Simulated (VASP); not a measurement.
# LaBPd3 (Pm-3m) in VASP: a series of runs, part 2 of 3

VASP 6.6.1. Earlier steps stand in the parts before.

**4. Single point, r2SCAN**

This run uses another cell than the first one, of 16.64 Å³/atom.

POSCAR reads:

```
LaBPd3
1.0
    4.3655126083      0.0000000000      0.0000000000
    0.0000000000      4.3655126083      0.0000000000
    0.0000000000      0.0000000000      4.3655126083
La B Pd
1 1 3
Direct
    0.0000000000      0.0000000000      0.0000000000
    0.5000000000      0.5000000000      0.5000000000
    0.0000000000      0.5000000000      0.5000000000
    0.5000000000      0.0000000000      0.5000000000
    0.5000000000      0.5000000000      0.0000000000
```

INCAR.step1 reads:

```
PREC = Accurate
ENCUT = 520
ISMEAR = -1
SIGMA = 0.1
LREAL = False
LASPH = True
NELM = 80
NBANDS = 30
GGA = PE
ALGO = Normal
EDIFF = 1E-4
LWAVE = True
LCHARG = False
```

INCAR.step2 reads:

```
PREC = Accurate
ENCUT = 520
EDIFF = 1E-6
ISMEAR = -1
SIGMA = 0.1
LREAL = False
LASPH = True
NELM = 80
ALGO = Normal
ISIF = 2
LWAVE = False
LCHARG = False
METAGGA = R2SCAN
LMIXTAU = True
NBANDS = 30
ISTART = 1
```

KPOINTS reads:

```
regular mesh
0
Gamma
  6 6 6
```

Potentials or basis: VASP PAW PBE potentials, release 64 (La, B, Pd).

Command:

```console
$ cat potpaw_PBE.64/La/POTCAR potpaw_PBE.64/B/POTCAR potpaw_PBE.64/Pd/POTCAR > POTCAR
$ cp INCAR.step1 INCAR
$ mpirun -np 1 vasp_std > vasp.out
$ cp INCAR.step2 INCAR
$ mpirun -np 1 vasp_std > vasp.out
```

OUTCAR:

```text
PREC = Accurate
   ENCUT = 520
   EDIFF = 1E-6
   ISMEAR = -1
   LREAL = False
   LASPH = True
   NELM = 80
   ISIF = 2
   METAGGA = R2SCAN
   ISTART = 1

 ion  position               nearest neighbor table
   1  0.000  0.000  0.000-   3 3.09   4 3.09   5 3.09   3 3.09   4 3.09   3 3.09   5 3.09   3 3.09
                             4 3.09   5 3.09   4 3.09   5 3.09
   2  0.500  0.500  0.500-   3 2.18   4 2.18   5 2.18   5 2.18   4 2.18   3 2.18
   3  0.000  0.500  0.500-   2 2.18   2 2.18   4 3.09   5 3.09   1 3.09   5 3.09   1 3.09   4 3.09
                             1 3.09   1 3.09   4 3.09   5 3.09   5 3.09   4 3.09
   4  0.500  0.000  0.500-   2 2.18   2 2.18   3 3.09   5 3.09   1 3.09   5 3.09   1 3.09   3 3.09
                             5 3.09   5 3.09   1 3.09   3 3.09   1 3.09   3 3.09
   5  0.500  0.500  0.000-   2 2.18   2 2.18   3 3.09   4 3.09   1 3.09   3 3.09   4 3.09   1 3.09
                             4 3.09   4 3.09   1 3.09   3 3.09   3 3.09   1 3.09

  LATTYP: Found a simple cubic cell.
 ALAT       =     4.3655126083

  Lattice vectors:

 A1 = (   4.3655126083,   0.0000000000,   0.0000000000)
 A2 = (   0.0000000000,   4.3655126083,   0.0000000000)
 A3 = (   0.0000000000,   0.0000000000,   4.3655126083)
[... 178 lines left out ...]
 cond. band min:       9.9522420477   @ k =   0.5000   0.3333   0.3333
 fundamental gap:      0.0604506189
 Fermi energy:         9.9365595364

 k-point     1 :       0.0000    0.0000    0.0000
  band No.  band energies     occupation
      1     -24.0166      2.00000
      2      -7.2867      2.00000
      3      -7.2867      2.00000
      4      -7.2867      2.00000
      5      -0.5821      2.00000
      6       4.5842      2.00000
[... 649 lines left out ...]
     29      12.3825      0.00000
     30      12.3825      0.00000

------------------------ aborting loop because EDIFF is reached ----------------------------------------

  FORCE on cell =-STRESS in cart. coord.  units (eV):
  Direction    XX          YY          ZZ          XY          YZ          ZX
  --------------------------------------------------------------------------------------
  -------------------------------------------------------------------------------------
  Total        1.3267593      1.3267593      1.3267593     -0.0000000      0.0000000     -0.0000000
  in kB       25.5503570     25.5503570     25.5503570     -0.0000000      0.0000000     -0.0000000
  external PRESSURE =      25.5503570 kB  Pullay stress =       0.0000000 kB

 VOLUME and BASIS-vectors are now :
 -----------------------------------------------------------------------------
  energy-cutoff  :      520.00
  volume of cell :       83.20
      direct lattice vectors                 reciprocal lattice vectors
     4.365512608  0.000000000  0.000000000     0.229068174  0.000000000  0.000000000
     0.000000000  4.365512608  0.000000000     0.000000000  0.229068174  0.000000000
     0.000000000  0.000000000  4.365512608     0.000000000  0.000000000  0.229068174

 POSITION                                       TOTAL-FORCE (eV/Angst)
 -----------------------------------------------------------------------------------
      0.00000      0.00000      0.00000         0.000000      0.000000      0.000000
      2.18276      2.18276      2.18276         0.000000      0.000000      0.000000
      0.00000      2.18276      2.18276         0.000000      0.000000      0.000000
      2.18276      0.00000      2.18276         0.000000      0.000000      0.000000
      2.18276      2.18276      0.00000         0.000000      0.000000      0.000000
 -----------------------------------------------------------------------------------
    total drift:                               -0.000000     -0.000000     -0.000000

  FREE ENERGIE OF THE ION-ELECTRON SYSTEM (eV)
  ---------------------------------------------------
  free  energy   TOTEN  =      -108.8564935056 eV

  energy  without entropy=     -108.7329794002  energy(sigma->0) =     -108.79473645
```

OSZICAR.step1:

```text
N       E                     dE             d eps       ncg     rms          rms(c)
DAV:   1     0.346816161406E+03    0.34682E+03   -0.18612E+04  1296   0.209E+03
DAV:   2     0.235393665236E+02   -0.32328E+03   -0.29344E+03  1372   0.356E+02
DAV:   3    -0.277143899662E+02   -0.51254E+02   -0.46834E+02  1698   0.126E+02
DAV:   4    -0.320549154878E+02   -0.43405E+01   -0.42022E+01  2172   0.370E+01
DAV:   5    -0.321622579202E+02   -0.10734E+00   -0.10626E+00  1710   0.482E+00    0.154E+01
DAV:   6    -0.305058628523E+02    0.16564E+01   -0.22795E+01  1856   0.300E+01    0.636E+00
DAV:   7    -0.300745094678E+02    0.43135E+00   -0.34176E+00  1974   0.140E+01    0.365E+00
DAV:   8    -0.300568745255E+02    0.17635E-01   -0.24985E-01  1868   0.288E+00    0.141E+00
DAV:   9    -0.300476717426E+02    0.92028E-02   -0.65336E-02  2036   0.203E+00    0.327E-01
DAV:  10    -0.300491165242E+02   -0.14448E-02   -0.60060E-03  1768   0.415E-01    0.148E-01
DAV:  11    -0.300498355919E+02   -0.71907E-03   -0.22004E-03  1994   0.243E-01    0.604E-02
DAV:  12    -0.300498228741E+02    0.12718E-04   -0.12100E-04  1230   0.526E-02
   1 F= -.30049823E+02 E0= -.29984361E+02  d E =-.130923E+00
```

Run time: 66 s. Hardware: 1 thread of Intel Xeon 6975P-C (Granite Rapids), shared host; peak memory 0.23 GiB.

What came out:

```yaml
Free_energy: -108.8565 eV
Pressure: 2.6 GPa
Band_gap_on_the_k_mesh: zero (bands 22 and 23 overlap by 1.62 eV)
```

Caveat: the PAW data sets were made with another functional, which shifts forces and pressure a little; spin-orbit coupling is left out, which moves the levels of the heavy elements.

**5. Single point, r2SCAN**

This run uses another cell than the first one, of 15.88 Å³/atom.

Edit POSCAR of step 4 so:

```diff
@@ -2,5 +2,5 @@
 1.0
-    4.3655126083      0.0000000000      0.0000000000
-    0.0000000000      4.3655126083      0.0000000000
-    0.0000000000      0.0000000000      4.3655126083
+    4.2983401930      0.0000000000      0.0000000000
+    0.0000000000      4.2983401930      0.0000000000
+    0.0000000000      0.0000000000      4.2983401930
 La B Pd
```

INCAR.step1 reads:

```
ALGO     = Normal         # electronic algorithm
EDIFF    = 1E-4           # SCF threshold, eV
ENCUT    = 520            # plane-wave cutoff, eV
GGA      = PE             # functional
ISMEAR   = -1             # smearing method
LASPH    = T              # aspherical terms in the spheres
LCHARG   = F              # write CHGCAR
LREAL    = F              # projectors in reciprocal space
LWAVE    = T              # write WAVECAR
NBANDS   = 30             # bands
NELM     = 100            # most SCF steps
PREC     = Accurate       # precision mode
SIGMA    = 0.1            # smearing width, eV
```

INCAR.step2 reads:

```
ALGO     = Normal         # electronic algorithm
EDIFF    = 1E-7           # SCF threshold, eV
ENCUT    = 520            # plane-wave cutoff, eV
ISIF     = 2              # what is computed and relaxed
ISMEAR   = -1             # smearing method
ISTART   = 1            
LASPH    = T              # aspherical terms in the spheres
LCHARG   = F              # write CHGCAR
LMIXTAU  = T            
LREAL    = F              # projectors in reciprocal space
LWAVE    = F              # write WAVECAR
METAGGA  = R2SCAN         # meta-GGA
NBANDS   = 30             # bands
NELM     = 100            # most SCF steps
PREC     = Accurate       # precision mode
SIGMA    = 0.1            # smearing width, eV
```

KPOINTS reads:

```
k-points
0
Gamma
  6 6 6
```

Command:

```console
$ cat potpaw_PBE.64/La/POTCAR potpaw_PBE.64/B/POTCAR potpaw_PBE.64/Pd/POTCAR > POTCAR
$ cp INCAR.step1 INCAR
$ mpirun -np 1 vasp_std > vasp.out
$ cp INCAR.step2 INCAR
$ mpirun -np 1 vasp_std > vasp.out
```

It took 76 s on 1 thread of Intel Xeon 8481C, shared host; peak memory 0.23 GiB.

Results (log left out):

- Free energy: -108.7080 eV
- Pressure: 10.2 GPa
- Band gap on the k mesh: zero (bands 22 and 23 overlap by 1.72 eV)

Levels at points of the mesh, in eV from the Fermi level:
```csv
k point,band 19,band 20,band 21,band 22,band 23,band 24,band 25,band 26
"(0.00, 0.00, 0.00)",-1.92,-1.92,-1.53,-1.53,-1.53,1.94,1.94,2.28
"(0.50, 0.00, 0.00)",-2.82,-2.81,-1.92,0.18,0.18,1.60,2.14,2.49
"(0.50, 0.50, 0.00)",-3.16,-2.99,-1.49,-0.28,-0.28,1.97,1.97,2.37
"(0.50, 0.50, 0.50)",-2.12,-2.12,0.14,0.14,0.14,1.57,1.57,1.57
```

Caveat: the cell stands under pressure; the PAW data sets were made with another functional, which shifts forces and pressure a little; spin-orbit coupling is left out, which moves the levels of the heavy elements.

**6. Single point, r2SCAN**

This run uses another cell than the first one, of 13.61 Å³/atom.

Edit POSCAR of step 5 so:

```diff
@@ -2,5 +2,5 @@
 1.0
-    4.2983401930      0.0000000000      0.0000000000
-    0.0000000000      4.2983401930      0.0000000000
-    0.0000000000      0.0000000000      4.2983401930
+    4.0830546075      0.0000000000      0.0000000000
+    0.0000000000      4.0830546075      0.0000000000
+    0.0000000000      0.0000000000      4.0830546075
 La B Pd
```

INCAR.step1 reads:

```
ALGO = Normal
EDIFF = 1E-4
ENCUT = 520
GGA = PE
ISMEAR = -1
LASPH = True
LCHARG = False
LREAL = False
LWAVE = True
NBANDS = 30
NELM = 100
PREC = Accurate
SIGMA = 0.1
```

INCAR.step2 reads:

```
ALGO = Normal
EDIFF = 1E-6
ENCUT = 520
ISIF = 2
ISMEAR = -1
ISTART = 1
LASPH = True
LCHARG = False
LMIXTAU = True
LREAL = False
LWAVE = False
METAGGA = R2SCAN
NBANDS = 30
NELM = 100
PREC = Accurate
SIGMA = 0.1
```

KPOINTS is that of step 5.

Potentials or basis: VASP PAW PBE potentials, release 64 (La, B, Pd).

Command:

```console
$ cat potpaw_PBE.64/La/POTCAR potpaw_PBE.64/B/POTCAR potpaw_PBE.64/Pd/POTCAR > POTCAR
$ cp INCAR.step1 INCAR
$ mpirun -np 1 vasp_std > vasp.out
$ cp INCAR.step2 INCAR
$ mpirun -np 1 vasp_std > vasp.out
```

It took 2.6 min on 1 thread of Intel Xeon (Emerald Rapids), shared host; peak memory 0.21 GiB.

It converged, with:

```
Free energy            : -106.7647 eV
Pressure               : 49.6 GPa
Band gap on the k mesh : zero (bands 22 and 23 overlap by 2.23 eV)
```

Levels at points of the mesh, in eV from the Fermi level:
```tsv
k point	band 19	band 20	band 21	band 22	band 23	band 24	band 25	band 26
(0.00, 0.00, 0.00)	-2.27	-2.27	-2.04	-2.04	-2.04	2.17	2.17	2.44
(0.50, 0.00, 0.00)	-3.43	-3.03	-2.26	0.02	0.02	1.61	2.34	2.77
(0.50, 0.50, 0.00)	-3.88	-3.67	-2.04	-0.15	-0.15	1.95	1.95	2.67
(0.50, 0.50, 0.50)	-2.53	-2.53	0.19	0.19	0.19	1.76	1.76	1.76
```

Caveat: the cell stands under pressure; the PAW data sets were made with another functional, which shifts forces and pressure a little; spin-orbit coupling is left out, which moves the levels of the heavy elements.

(Continued in part 3 of 3.)

The gap in the log of VASP goes by the Fermi energy; the results here count the filled bands.